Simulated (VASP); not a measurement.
Here is a VASP 6.6.1 calculation.

The input INCAR:

```
SYSTEM = TiPd
PREC = Accurate
ENCUT = 500
EDIFF = 1E-6
ISMEAR = -1
SIGMA = 0.1
LREAL = .False.
LASPH = .True.
NELM = 120
ALGO = Normal
ISIF = 2
LWAVE = .False.
LCHARG = .False.
GGA = PS
NBANDS = 18
GGA_COMPAT = .False.
```

Contents of KPOINTS:

```
Automatic mesh
0
Gamma
  6 6 6
  0 0 0
```

POSCAR

```
TiPd
1.0
    3.1314064580      0.0000000000      0.0000000000
    0.0000000000      3.1314064580      0.0000000000
    0.0000000000      0.0000000000      3.1314064580
Ti Pd
1 1
Direct
    0.5000000000      0.5000000000      0.5000000000
    0.0000000000      0.0000000000      0.0000000000
```

Potentials or basis: VASP PAW PBE potentials, release 64 (Ti_sv, Pd).

Launch:

```bash
$ cat potpaw_PBE.64/Ti_sv/POTCAR potpaw_PBE.64/Pd/POTCAR > POTCAR
$ mpirun -np 1 vasp_std > vasp.out
```

Q: Estimate the pressure.

A: -0.1 GPa.

Q: Predict the band gap on the k mesh.

A: Zero (band 11 reaches 10.64 eV, above the bottom of band 12 at 8.36 eV).

Caveat: the PAW data sets were made with another functional, which shifts forces and pressure a little.

Cost: the PBEsol single point behind this (2 atoms in its input) needed 5.6 s on one MPI rank of Intel Xeon 6975P-C. The host was shared with other jobs.
